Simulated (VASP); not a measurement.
# Ga24N23O (a cell with a defect) in VASP: a series of runs, part 2 of 2

VASP 6.6.1. Earlier steps stand in the parts before.

## 3. Single point, PBE

File INCAR:

```
ALGO     = Normal         # electronic algorithm
EDIFF    = 1E-6           # SCF threshold, eV
ENCUT    = 520            # plane-wave cutoff, eV
GGA      = PE             # functional
ISIF     = 2              # what is computed and relaxed
ISMEAR   = 0              # smearing method
LASPH    = True           # aspherical terms in the spheres
LCHARG   = True           # write CHGCAR
LELF     = True           # ELF
LREAL    = Auto         
LVHAR    = True         
LWAVE    = False          # write WAVECAR
NBANDS   = 246            # bands
NELECT   = 432.0        
NELM     = 100            # most SCF steps
PREC     = Accurate       # precision mode
SIGMA    = 0.01           # smearing width, eV
```

File KPOINTS:

```
Automatic mesh
0
Gamma
  2 2 2
  0.5 0.5 0.5
```

File POSCAR:

```
Ga24N23O
1.0
   -3.2183708174      5.5743817732      5.2431684262
   -3.2183708173     -5.5743817732      5.2431684262
    6.4367416346      0.0000000001      5.2431684262
Ga O N
24 1 23
Direct
    0.3277907555      0.6611240888      0.4944574222
    0.6666592722      0.4992114473      0.3327263826
    0.9998205829      0.8324988931      0.6672899524
    0.1658781140      0.4993930493      0.8333259389
    0.4991655598      0.8339566190      0.1664872496
    0.1660597160      0.9999926056      0.3325447807
    0.5006232857      0.3331539163      0.6658322264
    0.8338622247      0.6662864764      0.9999854112
    0.8333187445      0.1671955580      0.4996198098
    0.3329531431      0.1666520778      1.0005288913
    0.6664388266      0.9997721599      0.8331054933
    0.9996137428      0.3329470762      0.1662804095
    0.6741007604      0.8346281911      0.4950030231
    0.9995290983      0.6661412304      0.3320658392
    0.3283363564      1.0074340937      0.6679615244
    0.5012948578      0.6616696898      0.8407674270
    0.8336666796      1.0001725895      0.1657173746
    0.5001915924      0.1670663376      0.3332429148
    0.8337330043      0.4999095815      0.6668582591
    0.1665762482      0.8335249257      1.0003996710
    0.1653991725      0.3328624316      0.4994745637
    0.6668392562      0.3323840413      1.0003333463
    0.9990507080      0.1670000130      0.8335059229
    0.3328078970      0.4987325059      0.1661957649
    0.4581873341      0.7915206674      0.6248540007
    0.7913413134      0.6248824818      0.4590096976
    0.1253913675      0.9580858197      0.7921379799
    0.2915491484      0.6256763643      0.9580079800
    0.6247524864      0.9588046466      0.2920580341
    0.2923430309      0.1246746467      0.4582158151
    0.6254713132      0.4587247008      0.7914191530
    0.9587708147      0.7922166221      0.1250890322
    0.9584223656      0.2921041480      0.6255499554
    0.4588832888      0.2917556989      0.1254374814
    0.7915876222      0.1249209556      0.9582542889
    0.1253512275      0.4586845609      0.2920178942
    0.4591693760      0.6256948250      0.2916778993
    0.7919605011      0.4587343133      0.1251394381
    0.1250112326      0.7925027093      0.4590281583
    0.2923614916      0.4583445659      0.6258360426
    0.6251745304      0.7920605191      0.9583975479
    0.2919072535      0.9588453942      0.1254774907
    0.6255120609      0.2921441574      0.4585739202
    0.9588108241      0.6252405868      0.7921787275
    0.9584727714      0.1252938344      0.2920676466
    0.4587271858      0.1250642146      0.7918411970
    0.7917308812      0.9585078637      0.6253938524
    0.1254009799      0.2918061047      0.9586271677
```

Potentials or basis: VASP PAW PBE potentials, release 64 (Ga_d, O, N).

Started as:

```console
cat potpaw_PBE.64/Ga_d/POTCAR potpaw_PBE.64/O/POTCAR potpaw_PBE.64/N/POTCAR > POTCAR
mpirun -np 1 vasp_std > vasp.out
```

OUTCAR:

```text
EDIFF = 1E-6
   ENCUT = 520
   GGA = PE
   ISIF = 2
   ISMEAR = 0
   LASPH = True
   LREAL = Auto
   NELECT = 432.0
   NELM = 100
   PREC = Accurate

 ion  position               nearest neighbor table
   1  0.328  0.661  0.494-  40 1.95  37 1.95  39 1.95  25 2.05
   2  0.667  0.499  0.333-  43 1.96  38 1.96  37 1.97  26 1.97
   3  1.000  0.832  0.667-  44 1.96  39 1.97  27 1.97  47 1.97
   4  0.166  0.499  0.833-  44 1.96  48 1.96  40 1.97  28 1.97
   5  0.499  0.834  0.166-  42 1.96  37 1.97  29 1.97  41 1.97
   6  0.166  1.000  0.333-  42 1.96  45 1.96  39 1.97  30 1.97
[... 40 lines left out ...]
  47  0.792  0.959  0.625-  13 1.95  11 1.97   3 1.97   9 1.98
  48  0.125  0.292  0.959-   4 1.96  10 1.97  12 1.97  23 1.97

  LATTYP: Found a trigonal (rhomboedric) cell.
 ALAT       =     8.3019550720
 COS(alpha) =     0.0982987825

  Lattice vectors:

 A1 = (  -3.2183708174,   5.5743817732,   5.2431684262)
 A2 = (  -3.2183708173,  -5.5743817732,   5.2431684262)
[... 261 lines left out ...]
      5     -10.1314      2.00000
      6     -10.0087      2.00000
[... 220 lines left out ...]
    227      10.0634      0.00000
    228      10.1211      0.00000

 k-point     2 :      -0.2500    0.2500    0.2500
  band No.  band energies     occupation
      1     -14.0017      2.00000
      2     -10.5079      2.00000
      3     -10.2205      2.00000
      4     -10.1891      2.00000
      5     -10.1353      2.00000
      6     -10.0469      2.00000
[... 220 lines left out ...]
    227      10.1116      0.00000
    228      10.2058      0.00000
 [bands above 228 left out]

------------------------ aborting loop because EDIFF is reached ----------------------------------------

  FORCE on cell =-STRESS in cart. coord.  units (eV):
  Direction    XX          YY          ZZ          XY          YZ          ZX
  --------------------------------------------------------------------------------------
  -------------------------------------------------------------------------------------
  Total       -9.2893628     -9.2893628     -9.2311407      0.0000001     -0.0000000      0.0000000
  in kB      -26.3705177    -26.3705177    -26.2052377      0.0000003     -0.0000000      0.0000000
  external PRESSURE =     -26.3154244 kB  Pullay stress =       0.0000000 kB

 VOLUME and BASIS-vectors are now :
 -----------------------------------------------------------------------------
  energy-cutoff  :      520.00
  volume of cell :      564.39
      direct lattice vectors                 reciprocal lattice vectors
    -3.218370817  5.574381773  5.243168426    -0.051786036  0.089696045  0.063574790
    -3.218370817 -5.574381773  5.243168426    -0.051786036 -0.089696045  0.063574790
     6.436741635  0.000000000  5.243168426     0.103572072  0.000000000  0.063574790

 POSITION                                       TOTAL-FORCE (eV/Angst)
 -----------------------------------------------------------------------------------
      0.00000     -1.85813      7.77757         0.000000     -0.000000     -0.327071
     -1.61053      0.93342      7.85740        -0.024736      0.070338     -0.065275
     -1.60191      0.93271     13.10587         0.045814      0.014110     -0.039848
      3.22281     -1.85914      7.85740         0.073282     -0.013747     -0.065275
     -3.21885     -1.86625      7.86270        -0.010688     -0.046731     -0.039848
     -1.61228     -4.64866      7.85740        -0.048546     -0.056591     -0.065275
[... 40 lines left out ...]
     -1.60742     -0.92968     12.45584         0.093338     -0.039867     -0.125450
      4.82771     -0.92761      7.21373        -0.025216      0.010037      0.012879
 -----------------------------------------------------------------------------------
    total drift:                                0.000604      0.000719      0.024660

  FREE ENERGIE OF THE ION-ELECTRON SYSTEM (eV)
  ---------------------------------------------------
  free  energy   TOTEN  =      -297.1285511598 eV

  energy  without entropy=     -297.1285511598  energy(sigma->0) =     -297.12855116
```

stdout:

```text
POSCAR found type information on POSCAR GaO N
 POSCAR found :  3 types and      48 ions
 scaLAPACK will be used
 LDA part: xc-table for (Slater+PW92), standard interpolation
 POSCAR, INCAR and KPOINTS ok, starting setup
 FFT: planning ... GRIDC
 FFT: planning ... GRID_SOFT
 FFT: planning ... GRID
 WAVECAR not read
 entering main loop
 the old and the new charge density differ
 old charge density:   433.00000 new  432.00000
    0.371E+01
```

Run time: 22 min. Hardware: 1 thread of Intel Xeon Platinum 8259CL at 2.50GHz (Skylake/Cascade Lake), shared host; peak memory 0.66 GiB.

Results:

| Item | Value |
| --- | --- |
| Free energy | -297.1286 eV |
| Largest force | 0.327 eV/Å |

Forces in eV/Å, atoms in the order of the input:
```
Ga   0.000  0.000 -0.327
Ga  -0.025  0.070 -0.065
Ga   0.046  0.014 -0.040
Ga   0.073 -0.014 -0.065
Ga  -0.011 -0.047 -0.040
Ga  -0.049 -0.057 -0.065
Ga  -0.035  0.033 -0.040
Ga   0.007  0.069 -0.015
Ga  -0.063 -0.028 -0.015
Ga   0.056 -0.041 -0.015
Ga   0.000  0.000  0.081
Ga   0.000  0.000 -0.046
Ga  -0.270  0.156  0.078
Ga  -0.035  0.010 -0.030
Ga   0.000 -0.312  0.078
Ga   0.270  0.156  0.078
Ga  -0.023  0.028  0.056
Ga  -0.061 -0.031  0.022
Ga   0.004  0.069  0.022
Ga   0.057 -0.038  0.022
Ga   0.009 -0.035 -0.030
Ga   0.036  0.006  0.056
Ga  -0.013 -0.034  0.056
Ga   0.026  0.025 -0.030
O    0.000  0.000  0.041
N    0.063 -0.143  0.038
N   -0.091  0.133 -0.018
N   -0.156  0.017  0.038
N    0.160  0.013 -0.018
N    0.092  0.126  0.038
N   -0.069 -0.145 -0.018
N    0.033 -0.018  0.008
N   -0.001  0.037  0.008
N   -0.032 -0.020  0.008
N    0.000  0.000 -0.027
N    0.000  0.000  0.056
N    0.085 -0.058  0.145
N    0.004 -0.027  0.013
N    0.007  0.103  0.145
N   -0.093 -0.045  0.145
N   -0.081 -0.061 -0.125
N   -0.011  0.036  0.006
N    0.036 -0.008  0.006
N   -0.025 -0.027  0.006
N    0.021  0.017  0.013
N   -0.012  0.101 -0.125
N    0.093 -0.040 -0.125
N   -0.025  0.010  0.013
```

Levels at points of the mesh, in eV from the Fermi level:
| k point | band 214 | band 215 | band 216 | band 217 | band 218 | band 219 |
| --- | --- | --- | --- | --- | --- | --- |
| (0.25, 0.25, 0.25) | -0.66 | -0.06 | -0.05 | 2.87 | 3.84 | 4.33 |

Caveat: the cell carries a net charge on a neutralising background, which shifts energy and pressure; the cell is charged against a uniform background, so pressure and absolute levels hang on convention.
